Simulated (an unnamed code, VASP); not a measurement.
# Ga3Ni2: VASP beside the unnamed code

Wanted: the spread between two codes on one cell, functional and k mesh.

Calculated with the unnamed code; plane waves, with VASP 6.6.1 beside it; single point at PBEsol.

The database entry behind the starting cell is an old determination (1947), so it need not match the best structure at ambient conditions.

## (1) Set-up

The structure is trigonal, space group P-3m1 (No. 164). Conventional cell: a = 4.050 Å, b = 4.050 Å, c = 4.890 Å, α = 90.00°, β = 90.00°, γ = 120.00°. Ga has 5 Ni at 2.38 to 2.61 Å and 3 Ga at 2.64 Å nearest. Nearest to Ga lie 6 Ni at 2.43 Å. Nearest to Ni lie 8 Ga at 2.38 to 2.61 Å. Farther neighbours are not listed.

As a file:

```cif
data_structure
_symmetry_space_group_name_H-M 'P-3m1'
_symmetry_Int_Tables_number 164
_cell_length_a 4.0500
_cell_length_b 4.0500
_cell_length_c 4.8900
_cell_angle_alpha 90.000
_cell_angle_beta 90.000
_cell_angle_gamma 120.000
_cell_volume 69.46
loop_
_atom_site_label
_atom_site_type_symbol
_atom_site_symmetry_multiplicity
_atom_site_Wyckoff_symbol
_atom_site_fract_x
_atom_site_fract_y
_atom_site_fract_z
_atom_site_occupancy
Ga1 Ga 2 d 0.66667 0.33333 0.37500 1
Ga2 Ga 1 a 0.00000 0.00000 0.00000 1
Ni1 Ni 2 d 0.66667 0.33333 0.86200 1
```

## (2) the unnamed code: single point, PBEsol

The unnamed code runs on its default PAW (the set named soft_2) files.

A single point gives forces, pressure and levels at one fixed geometry, so differences don't come from the geometry; what else differs is listed under the comparison.

Contents of input.yaml:

```yaml
crystal:
  lattice:
    - [4.05, 0.0, 0.0]
    - [-2.025, 3.5074028853, 0.0]
    - [0.0, 0.0, 4.89]
  atoms:
    - { symbol: Ga, position: [0.6666666667, 0.3333333333, 0.375] }
    - { symbol: Ga, position: [0.3333333333, 0.6666666667, 0.625] }
    - { symbol: Ga, position: [0.0, 0.0, 0.0] }
    - { symbol: Ni, position: [0.6666666667, 0.3333333333, 0.862], spin: 1.0 }
    - { symbol: Ni, position: [0.3333333333, 0.6666666667, 0.138], spin: 1.0 }
hamiltonian:
  xc: pbesol
  pseudopotentials: { kind: paw }
magnetization:
  spin_polarized: true
kpoints:
  mp_grid: { grid: [6, 6, 4] }
scf:
  occupations: { method: gaussian, width: 0.05 }
  n_extra_bands: 8
output:
  forces: true
  stress: true
  eigenvalues: true
```

Run with:

```bash
> dft run input.yaml --threads 2 --pin off --max-ram 4608MiB --backend cpu --events-out ev --progress --plain --runs-dir out
```

Numbers of over 12 decimals in the logs are rounded to 6 here.

What it wrote:

```text
Warning: the band count 46 (scf.n_extra_bands) hosts the net moment |M| = 2.0000 μB (N_el = 75) but caps the reachable moment at 2·n_bands − N_el = 17.0000 μB, below the 47 bands that the automatic rule leaves for it — a moment growing past the seed, or the majority channel's smearing tail, pins there with fewer empty majority states than that count leaves; raise or omit scf.n_extra_bands unless the cap is intended
scf.n_extra_bands = 8 over 38 filled bands (N_el = 75.0): the run solves 46 bands
Engine: dft, x86_64-unknown-linux-gnu
Pseudopotentials: kind: paw
Pseudopotential: Ga, paw, valence charge 13, recommended cutoff 420 eV (normal), Ga.paw
Pseudopotential: Ni, paw, valence charge 18, recommended cutoff 420 eV (normal), Ni.paw
Functional definition: PBEsol
  exchange = pbesol_x
  correlation = pbesol_c
Crystal: 5 atoms, lattice volume = 69.462 Å³
Basis set: ecut = 420 eV, 1373 PW (Γ), exchange–correlation on 60×60×72 points (8 copies of the dense FFT grid, shifted against one another)
Bands: 46, of which v1, the nominal top of the filled ones, is band 38 counted from 1 (37 counted from 0)
Symmetry: 12 space group operations
Space group: P-3m1 (ITA 164), of the structure as read, at distance tolerance 4.1e-5 Å
Magnetic group: BNS 164.85 (UNI 1315), of the structure as read, at distance tolerance 4.1e-5 Å
k-points: 24 of 144
Non-local potential: Ga, projectors of the file, l = 0: 2, l = 1: 2, l = 2: 3, l = 3: 1
Non-local potential: Ni, projectors of the file, l = 0: 3, l = 1: 2, l = 2: 3, l = 3: 1
PAW form: soft (Blöchl's): semilocal exchange-correlation on the pseudo side does not see the compensation charge
PAW frozen core: Ga, regenerated for the run's functional, and the local potential with it (the file was generated under x = pbe(κ = 0.804, μ = 0.219515), c = pbe(β = 0.066725))
PAW frozen core: Ni, regenerated for the run's functional, and the local potential with it (the file was generated under x = pbe(κ = 0.804, μ = 0.219515), c = pbe(β = 0.066725))
PAW one-centre angular grid: Ga, 590 points (default); XC on 64 Gauss nodes
PAW one-centre angular grid: Ni, 590 points (default); XC on 64 Gauss nodes
Initial density: superposition of atomic densities (chi_scale 0.1, normalization cell)
Starting moments: Σ|m| = 2 μB on 2 of 5 sites
Initial wavefunctions: pseudopotential atomic-orbital guess
Functional: x = pbesol(κ = 0.804, μ = 0.123457), c = pbesol(β = 0.046)
iter 1 solved again at ethr=2.42e-3 eV; its pass at ethr=3.10e-3 eV (dr2=1.82e0 eV) is discarded
SCF iter   1: F=—  HF=-22838.868363 eV  |F-HF|=—  |Δ(HF+E_count)|=         —  Δρ=7.75e-2 (↑7.75e-2 ↓7.09e-2)  dr2=1.83e0  dr2_m=3.21e0  M=0.133 μB ∫|m|=0.262 μB  β_m=0.30  ethr=2.42e-3  ⟨swp⟩=1.0  Hψ=10122  notcnv=0
Mixer restart at iter 1: flushing history
preconditioner: auto → Kerker (q_TF=auto, 2.763 Å⁻¹)  [metal: Δε(μ)=0.055 eV  Ē_g=13.212 eV  σ=0.050 eV  W_gap=0.47  n_scr=22 (ndim 8)  ℏωp=34.2 eV  f_vac=0.001  D(μ)=1.46/eV (n_scr^D=8)]
spin=Collinear: Kerker preconditioning applied to the charge; magnetization (m = ρ↑ − ρ↓) channel mixes plain (no charge-response kernel on spin).
SCF iter   2: F=—  HF=-22839.549575 eV  |F-HF|=—  |Δ(HF+E_count)|=   6.81e-1  Δρ=7.02e-2 (↑4.15e-2 ↓7.02e-2)  dr2=2.26e0  dr2_m=1.80e0  M=0.068 μB ∫|m|=0.185 μB  β_m=0.65  ethr=2.42e-3  ⟨swp⟩=2.0  Hψ=2624  notcnv=0
preconditioner: auto → Resta (q_TF=auto, 2.763 Å⁻¹)  ε∞=7.5  [insulator: Δε(μ)=0.064 eV  Ē_g=13.459 eV  σ=0.050 eV  W_gap=0.57  n_scr=22 (ndim 8)  ℏωp=34.2 eV  f_vac=0.002  D(μ)=1.09/eV (n_scr^D=2)  ε∞_Penn≈7.5]
spin=Collinear: Resta preconditioning applied to the charge; magnetization (m = ρ↑ − ρ↓) channel mixes plain (no charge-response kernel on spin).
SCF iter   3: F=—  HF=-22841.941844 eV  |F-HF|=—  |Δ(HF+E_count)|=    2.39e0  Δρ=3.32e-2 (↑3.32e-2 ↓1.30e-2)  dr2=5.22e-1  dr2_m=2.22e-1  M=0.025 μB ∫|m|=0.081 μB  β_m=0.74  ethr=2.42e-3  ⟨swp⟩=3.8  Hψ=4435  notcnv=0  defer=4
SCF iter   4: F=—  HF=-22841.923753 eV  |F-HF|=—  |Δ(HF+E_count)|=   1.81e-2  Δρ=1.80e-2 (↑1.80e-2 ↓1.70e-2)  dr2=8.07e-1  dr2_m=3.72e-4  M=0.000 μB ∫|m|=0.010 μB  β_m=0.63  ethr=6.96e-4  ⟨swp⟩=3.0  Hψ=4821  notcnv=0  defer=127
SCF iter   5: F=—  HF=-22841.759618 eV  |F-HF|=—  |Δ(HF+E_count)|=   1.64e-1  Δρ=3.26e-3 (↑3.26e-3 ↓2.64e-3)  dr2=3.63e-2  dr2_m=1.26e-4  M=-0.000 μB ∫|m|=0.004 μB  β_m=0.60  ethr=6.96e-4  ⟨swp⟩=2.7  Hψ=3977  notcnv=0  defer=127
SCF iter   6: F=—  HF=-22841.754725 eV  |F-HF|=—  |Δ(HF+E_count)|=   4.89e-3  Δρ=3.74e-3 (↑3.74e-3 ↓3.44e-3)  dr2=2.13e-2  dr2_m=1.50e-5  M=0.000 μB ∫|m|=0.003 μB  β_m=0.80  ethr=4.84e-5  ⟨swp⟩=2.0  Hψ=4291  notcnv=0  defer=128
SCF iter   7: F=—  HF=-22841.759538 eV  |F-HF|=—  |Δ(HF+E_count)|=   4.81e-3  Δρ=1.84e-3 (↑1.44e-3 ↓1.84e-3)  dr2=4.44e-3  dr2_m=5.87e-5  M=0.000 μB ∫|m|=0.002 μB  β_m=0.89  ethr=2.84e-5  ⟨swp⟩=2.0  Hψ=2837  notcnv=0  defer=128
SCF iter   8: F=—  HF=-22841.760729 eV  |F-HF|=—  |Δ(HF+E_count)|=   1.19e-3  Δρ=2.38e-4 (↑1.69e-4 ↓2.38e-4)  dr2=1.18e-4  dr2_m=3.65e-6  M=0.000 μB ∫|m|=0.001 μB  β_m=0.94  ethr=5.92e-6  ⟨swp⟩=2.0  Hψ=2944  notcnv=0  defer=127
SCF iter   9: F=—  HF=-22841.760783 eV  |F-HF|=—  |Δ(HF+E_count)|=   5.39e-5  Δρ=1.29e-4 (↑1.24e-4 ↓1.29e-4)  dr2=4.34e-5  dr2_m=1.94e-8  M=0.000 μB ∫|m|=0.000 μB  β_m=0.73  ethr=1.58e-7  ⟨swp⟩=2.0  Hψ=3676  notcnv=0  defer=128
SCF iter  10: F=—  HF=-22841.760760 eV  |F-HF|=—  |Δ(HF+E_count)|=   2.21e-5  Δρ=5.61e-5 (↑5.07e-5 ↓5.61e-5)  dr2=7.25e-6  dr2_m=1.99e-8  M=0.000 μB ∫|m|=0.000 μB  β_m=0.87  ethr=5.79e-8  ⟨swp⟩=2.0  Hψ=3078  notcnv=0  defer=128
SCF iter  11: F=—  HF=-22841.760761 eV  |F-HF|=—  |Δ(HF+E_count)|=   7.72e-7  Δρ=7.90e-6 (↑6.72e-6 ↓7.90e-6)  dr2=1.34e-7  dr2_m=1.01e-9  M=-0.000 μB ∫|m|=0.000 μB  β_m=0.87  ethr=9.67e-9  ⟨swp⟩=2.0  Hψ=2857  notcnv=0  defer=128
SCF iter  12: F=—  HF=-22841.760761 eV  |F-HF|=—  |Δ(HF+E_count)|=   1.28e-8  Δρ=5.79e-6 (↑4.30e-6 ↓5.79e-6)  dr2=5.32e-8  dr2_m=4.96e-10  M=-0.000 μB ∫|m|=0.000 μB  β_m=0.94  ethr=1.78e-10  ⟨swp⟩=2.1  Hψ=3590  notcnv=0  defer=128
SCF iter  13: F=-22841.760761 eV  HF=-22841.760761 eV  |F-HF|=1.80e-9  |Δ(HF+E_count)|=   1.77e-9  Δρ=1.05e-6 (↑8.34e-7 ↓1.05e-6)  dr2=1.60e-9  dr2_m=1.19e-11  M=-0.000 μB ∫|m|=0.000 μB  ethr=7.09e-11  ⟨swp⟩=7.6  Hψ=8690  notcnv=0
SCF 1 converged in 13 iterations: F = -22841.760761 eV  dr2 = 1.60e-9
  greatest PAW one-centre occupation: 1.001 electrons in one spin orbital (limit 2), on the Ni atom at site 4 (counted from 0), in its partial waves of l = 1
WARN: the starting moments were not kept: the SCF closed with an absolute magnetisation of 7.2e-6 μB, where they sum to 2 μB in size (2 sites). That is at most 0.1 of that sum. Measured as dr2_m measures the in/out step, that magnetisation stands 2.8e-11 eV from none, at or under the dr2_threshold of 1.0e-7 eV: it is no larger than a step whose dr2_m would equal this threshold. The system may hold no moment; this SCF [...]
SCF converged after 13 iterations
Magnetization: -0.0000 μB (37.5000 up, 37.5000 down)
Absolute magnetization: 0.0000 μB (∫|ρ↑−ρ↓|, with the PAW one-centre terms)
Spin contamination: 0.0000 ħ² per cell (⟨S²⟩ above its minimum at these occupations)
Per-site moments (μB) at R_I (Å): [(-1.1853941012083267e-7, 0.982340), (-1.1853941005427567e-7, 0.982339875), (9.390988086655376e-8, 1.003900), (-1.92422648178782e-6, 0.982340), (-1.924226481655105e-6, 0.982339875)]
Free energy (F): -22841.760761 eV
Harris-Foulkes:  -22841.760761 eV  (|F-HF|=1.80e-9)
Internal energy: -22841.758754 eV  (E = F + TS)
E sigma→0 (E₀):  -22841.759758 eV
Entropy (-TS):   -0.002007 eV (-0.401 meV/atom)
Fermi energy:    13.843140 eV
--- Per-component energies (eV) ---
  E_band       = -684.782943
  E_kinetic    = 920.529962
  E_local      = -13440.843654  (includes V_loc(G=0)·N_el)
  E_nonlocal   = 2554.064205
  E_hartree    = 5983.942604
  E_xc         = -377.258170
  E_vxc        = -396.658414  (∫ρ·V_xc dr)
  E_paw        = -9043.063391  (= ΣΔE_a)
  E_vpaw       = -2289.765731  (= ΣTr[D̂ρ^β])
  E_aug_tail   = 0.000607  (compensation charges beyond the density's cutoff)
  E_ewald      = -9442.114427
  E_core_change = 2.983511  (= ΣΔE_core)
  E_smearing   = -0.002007  (= −TS)
  E_closure    = -0.000000  (closes the sum)
  Σ components = -22841.760761   (vs F -22841.760761, Δ=0.00e0)
--- Forces (eV/Å), atoms counted from 1 ---
  atom   1  Ga    -0.00000000     0.00000000    -0.85139581
  atom   2  Ga     0.00000000    -0.00000000     0.85139581
  atom   3  Ga     0.00000000     0.00000000     0.00000000
  atom   4  Ni     0.00000000    -0.00000000     0.20942266
  atom   5  Ni     0.00000000     0.00000000    -0.20942266
  max |Σ_I F_I| component: 9.25e-18 eV/Å
--- Stress (GPa, compression-positive) ---
       -2.760853       0.000000       0.000000
       -0.000000      -2.760853      -0.000000
        0.000000       0.000000      -5.408798
  P = ⅓ Tr σ = -3.6435 GPa (-36.435 kbar)
--- Band table (eV; the first three rows and the last of 48) ---
  k-point 0 ↑: bands = [... 34 lower, 12.2242, 12.7742, 15.0336, 15.0336, 16.6912, 16.8343, 17.0119, 17.0119, ... 4 higher]
  k-point 1 ↑: bands = [... 34 lower, 12.2386, 14.2928, 15.4703, 15.4703, 16.0993, 17.2517, 17.2517, 17.4953, ... 4 higher]
  k-point 2 ↑: bands = [... 34 lower, 12.1812, 15.1784, 16.1959, 16.1959, 17.2272, 17.5607, 17.7558, 17.7558, ... 4 higher]
  k-point 23 ↓: bands = [... 34 lower, 12.0608, 12.2648, 12.4869, 12.4869, 13.5804, 19.6076, 20.5873, 20.5873, ... 4 higher]
```

Wall time 5.5 s (2 threads of Intel Xeon 6975P-C (Granite Rapids), shared host); peak memory 0.48 GiB.

The run ends at a pressure of -3.64 GPa, with forces up to 0.85 eV/Å.

(Part 1 of 2 ends here.)

[Lines on the potential files, build, host, timing and source positions are cut from VASP's logs without a mark.]

[Logs are printed without paths, hosts, clocks, repeated set-up lines and the standing remarks that a program may print on its own settings, such as how far it seeks lower states.]

[Hosts, paths, dates, database ids (printed as entryN), source tags and the programs' standing remarks are cut or masked in the printed files.]
